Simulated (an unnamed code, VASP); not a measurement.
# TiFe: VASP beside the unnamed code

One calculation is typed for both programs; each brings its own data sets and cutoff. How far apart do they land? The cell comes out of the VASP series on this material, whose earlier steps may have relaxed, scaled or displaced it; both programs get it as it stands.

Calculated with the unnamed code; plane waves, with VASP 6.6.1 beside it; relaxation of cell and atoms at PBE.

**1. Set-up**

The structure is cubic, space group Pm-3m (No. 221). Conventional cell: a = 2.950 Å, b = 2.950 Å, c = 2.950 Å, α = 90.00°, β = 90.00°, γ = 90.00°. Fe has 8 Ti at 2.55 Å nearest. Nearest to Ti lie 8 Fe at 2.55 Å. Farther neighbours are not listed.

As a file:

```
Fe Ti
1.0
     2.94985    0.00000    0.00000
     0.00000    2.94985    0.00000
     0.00000    0.00000    2.94985
Fe Ti
1 1
Direct
  0.00000 0.00000 0.00000
  0.50000 0.50000 0.50000
```

**2. VASP: relaxation of cell and atoms, PBE**

The relaxed volume is the usual yardstick between codes: its relative difference is about their pressure difference at one cell divided by the bulk modulus.

Lines of VASP's logs that name or quote its potential files are left out.

Input file INCAR:

```
SYSTEM = TiFe
PREC = Accurate
ENCUT = 450
EDIFF = 1E-06
NELM = 100
ISMEAR = 1
SIGMA = 0.15
LREAL = .FALSE.
ALGO = Normal
GGA = PE
NBANDS = 20
ISPIN = 2
MAGMOM = 3 1
LASPH = .TRUE.
LMAXMIX = 4
LORBIT = 11
LWAVE = .FALSE.
LCHARG = .FALSE.
KPAR = 4
IBRION = 2
NSW = 50
ISIF = 3
EDIFFG = -0.006
```

Input file POSCAR:

```
TiFe
1.0
    2.9498485182      0.0000000000      0.0000000000
    0.0000000000      2.9498485182      0.0000000000
    0.0000000000      0.0000000000      2.9498485182
Fe Ti
1 1
Direct
    0.0000000000      0.0000000000      0.0000000000
    0.5000000000      0.5000000000      0.5000000000
```

Input file KPOINTS:

```
Automatic mesh
0
Gamma
16 16 16
0 0 0
```

PAW data sets: Fe and Ti_sv (PBE family, release 64).

Started as:

```bash
mpirun -np 4 vasp_std
```

Numbers of over 12 decimals in the logs are rounded to 6 here.

Log:

```text
[banner, memory and clock lines left out]
running    4 mpi-ranks, on    1 nodes
 distrk:  each k-point on    1 cores,    4 groups
 distr:  one band on    1 cores,    1 groups

 POSCAR found type information on POSCAR FeTi
 POSCAR found :  2 types and       2 ions
 LDA part: xc-table for (Slater+PW92), standard interpolation
 POSCAR, INCAR and KPOINTS ok, starting setup
 FFT: planning ... GRIDC
 FFT: planning ... GRID_SOFT
 FFT: planning ... GRID
 WAVECAR not read
 entering main loop
       N       E                     dE             d eps       ncg     rms          rms(c)
DAV:   1     0.158839455659E+03    0.15884E+03   -0.91592E+03 13920   0.118E+03
DAV:   2    -0.436090875786E+01   -0.16320E+03   -0.15558E+03 13280   0.301E+02
DAV:   3    -0.174756095025E+02   -0.13115E+02   -0.12774E+02 19976   0.822E+01
DAV:   4    -0.180663460342E+02   -0.59074E+00   -0.58733E+00 15796   0.136E+01
DAV:   5    -0.180833869920E+02   -0.17041E-01   -0.17038E-01 15768   0.232E+00    0.185E+01
DAV:   6    -0.189382664872E+02   -0.85488E+00   -0.14079E+01 14824   0.488E+01    0.152E+01
DAV:   7    -0.180658946773E+02    0.87237E+00   -0.20647E+01 16864   0.400E+01    0.144E+01
DAV:   8    -0.169443439323E+02    0.11216E+01   -0.52150E+00 16868   0.193E+01    0.314E+00
DAV:   9    -0.169297426357E+02    0.14601E-01   -0.13287E-01 17352   0.326E+00    0.196E+00
DAV:  10    -0.169432205228E+02   -0.13478E-01   -0.10491E-01 17892   0.271E+00    0.108E+00
DAV:  11    -0.169412813532E+02    0.19392E-02   -0.14345E-02 17132   0.114E+00    0.306E-01
DAV:  12    -0.169414901431E+02   -0.20879E-03   -0.30476E-03 18712   0.450E-01    0.140E-01
DAV:  13    -0.169413810062E+02    0.10914E-03   -0.32522E-04 18748   0.126E-01    0.611E-02
DAV:  14    -0.169413716662E+02    0.93400E-05   -0.90406E-05 19112   0.647E-02    0.307E-02
DAV:  15    -0.169413820024E+02   -0.10336E-04   -0.82426E-05 19236   0.642E-02    0.165E-02
DAV:  16    -0.169413861076E+02   -0.41052E-05   -0.30443E-05 19684   0.373E-02    0.771E-03
DAV:  17    -0.169413866662E+02   -0.55860E-06   -0.38887E-06  8400   0.134E-02
   1 F= -.16941387E+02 E0= -.16941701E+02  d E =-.169414E+02  mag=     0.0001
 curvature:   0.00 expect dE= 0.000E+00 dE for cont linesearch  0.000E+00
 trial: gam= 0.00000 g(F)=  0.000E+00 g(S)=  0.268E-06 ort = 0.000E+00 (trialstep = 0.100E+01)
 search vector abs. value=  0.268E-06
 reached required accuracy - stopping structural energy minimisation
```

Parts of OUTCAR (step 2):

```text
ion  position               nearest neighbor table
   1  0.000  0.000  0.000-   2 2.55   2 2.55   2 2.55   2 2.55   2 2.55   2 2.55   2 2.55   2 2.55

  LATTYP: Found a simple cubic cell.
 ALAT       =     2.9498485182

 Subroutine GETGRP returns: Found 48 space group operations
 (whereof 48 operations were pure point group operations)

The static configuration has the point symmetry O_h .

 Found    165 irreducible k-points:

   k-points           NKPTS =    165   k-points in BZ     NKDIM =    165   number of bands    NBANDS=     20

   dimension x,y,z NGX =    20 NGY =   20 NGZ =   20
   dimension x,y,z NGXF=    40 NGYF=   40 NGZF=   40

   ENCUT  =  450.0 eV  33.07 Ry    5.75 a.u.   5.10  5.10  5.10*2*pi/ulx,y,z

   NELECT =      20.0000    total number of electrons

 k-points in reciprocal lattice and weights: Automatic mesh
   0.00000000  0.00000000  0.00000000       0.000
   0.06250000  0.00000000  0.00000000       0.001
   0.12500000  0.00000000  0.00000000       0.001
   0.18750000  0.00000000  0.00000000       0.001
   0.25000000  0.00000000  0.00000000       0.001
   0.31250000  0.00000000  0.00000000       0.001
   0.37500000  0.00000000  0.00000000       0.001
   0.43750000  0.00000000  0.00000000       0.001
   0.50000000  0.00000000  0.00000000       0.001
[...]
0.50000000  0.50000000  0.43750000       0.001
   0.50000000  0.50000000  0.50000000       0.000

 average (electrostatic) potential at core
       1 -40.8063       2 -72.3909

 E-fermi :   8.5327

 spin component 1
 k-point     1 :       0.0000    0.0000    0.0000
  band No.  band energies     occupation
    ...
      6       4.7687      1.00000
      7       4.7687      1.00000
      8       7.4921      1.00000
      9       7.4922      1.00000
     10       7.4922      1.00000
     11       9.7909     -0.00000
     12       9.7909     -0.00000
     13      11.6957      0.00000
     14      11.6957      0.00000
     15      11.6957      0.00000
    ...

 k-point     2 :       0.0625    0.0000    0.0000
  band No.  band energies     occupation
    ...
      6       4.8074      1.00000
      7       4.8107      1.00000
      8       7.4862      1.00000
      9       7.4863      1.00000
     10       7.5100      1.00000
     11       9.7426     -0.00000
     12       9.8101     -0.00000
     13      11.5766      0.00000
     14      11.5766      0.00000
     15      11.6735      0.00000
    ...

 k-point     3 :       0.1250    0.0000    0.0000
  band No.  band energies     occupation
    ...
      6       4.9224      1.00000
      7       4.9288      1.00000
      8       7.4700      1.00000
      9       7.4701      1.00000
     10       7.5611      1.00000
     11       9.5992     -0.00000
     12       9.8604     -0.00000
     13      11.2629     -0.00000
     14      11.2629     -0.00000
     15      11.6089      0.00000
    ...

 k-point     4 :       0.1875    0.0000    0.0000
  band No.  band energies     occupation
    ...
      6       5.0991      1.00000
      7       5.1094      1.00000
      8       7.4493      1.00000
      9       7.4493      1.00000
     10       7.6409      1.00000
     11       9.3690     -0.00000
     12       9.9224     -0.00000
     13      10.8460     -0.00000
     14      10.8460     -0.00000
     15      11.5089     -0.00000
    ...

 k-point     5 :       0.2500    0.0000    0.0000
  band No.  band energies     occupation
    ...
      6       5.2809      1.00000
      7       5.3607      1.00000
      8       7.4312      1.00000
      9       7.4312      1.00000
     10       7.7404      1.00000
     11       9.0647     -0.00000
     12       9.9557     -0.00000
     13      10.4084     -0.00000
     14      10.4084     -0.00000
     15      11.3855     -0.00000
    ...

 k-point     6 :       0.3125    0.0000    0.0000
  band No.  band energies     occupation
    ...
      6       5.4167      1.00000
      7       5.6626      1.00000
      8       7.4214      1.00000
      9       7.4214      1.00000
     10       7.8472      1.00000
     11       8.7082     -0.03496
     12       9.9005     -0.00000
     13      10.0091     -0.00000
     14      10.0091     -0.00000
     15      11.2550     -0.00000
    ...

  Total        0.0019232      0.0019232      0.0019232      0.0000000      0.0000000     -0.0000000
  in kB        0.1200409      0.1200409      0.1200409      0.0000000      0.0000000     -0.0000000
  external PRESSURE =       0.1200409 kB  Pullay stress =       0.0000000 kB

  energy-cutoff  :      450.00
  volume of cell :       25.67
      direct lattice vectors                 reciprocal lattice vectors
     2.949848518  0.000000000  0.000000000     0.339000458  0.000000000  0.000000000
     0.000000000  2.949848518  0.000000000     0.000000000  0.339000458  0.000000000
     0.000000000  0.000000000  2.949848518     0.000000000  0.000000000  0.339000458

 POSITION                                       TOTAL-FORCE (eV/Angst)
 -----------------------------------------------------------------------------------
      0.00000      0.00000      0.00000         0.000000      0.000000      0.000000
      1.47492      1.47492      1.47492         0.000000      0.000000      0.000000
 -----------------------------------------------------------------------------------
    total drift:                               -0.000000      0.000000      0.000000

  FREE ENERGIE OF THE ION-ELECTRON SYSTEM (eV)
  ---------------------------------------------------
  free  energy   TOTEN  =       -16.9413866662 eV

  energy  without entropy=      -16.9423298012  energy(sigma->0) =      -16.94170104

 reached required accuracy - stopping structural energy minimisation

 total charge
# of ion       s       p       d       tot
------------------------------------------
    1        0.512   0.492   6.378   7.382
    2        2.264   6.204   1.899  10.366
--------------------------------------------------
tot          2.776   6.696   8.277  17.749

 magnetization (x)
# of ion       s       p       d       tot
------------------------------------------
    1        0.000  -0.000   0.002   0.001
    2       -0.000  -0.000  -0.001  -0.001
--------------------------------------------------
tot         -0.000  -0.000   0.001   0.000

[... 6 further parts left out ...]
```

CONTCAR:

```
TiFe
   1.00000000000000
     2.9498485182000000    0.0000000000000000    0.0000000000000000
     0.0000000000000000    2.9498485182000000    0.0000000000000000
     0.0000000000000000    0.0000000000000000    2.9498485182000000
  Fe              Ti
     1     1
Direct
     0.0000000000000000    0.0000000000000000    0.0000000000000000
     0.5000000000000000    0.5000000000000000    0.5000000000000000
```

(Continued in part 2 of 2.)

[Lines on the potential files, build, host, timing and source positions are cut from VASP's logs without a mark.]

[Logs are printed without paths, hosts, clocks, repeated set-up lines and the standing remarks that a program may print on its own settings, such as how far it seeks lower states.]

[Hosts, paths, dates, database ids (printed as entryN), source tags and the programs' standing remarks are cut or masked in the printed files.]
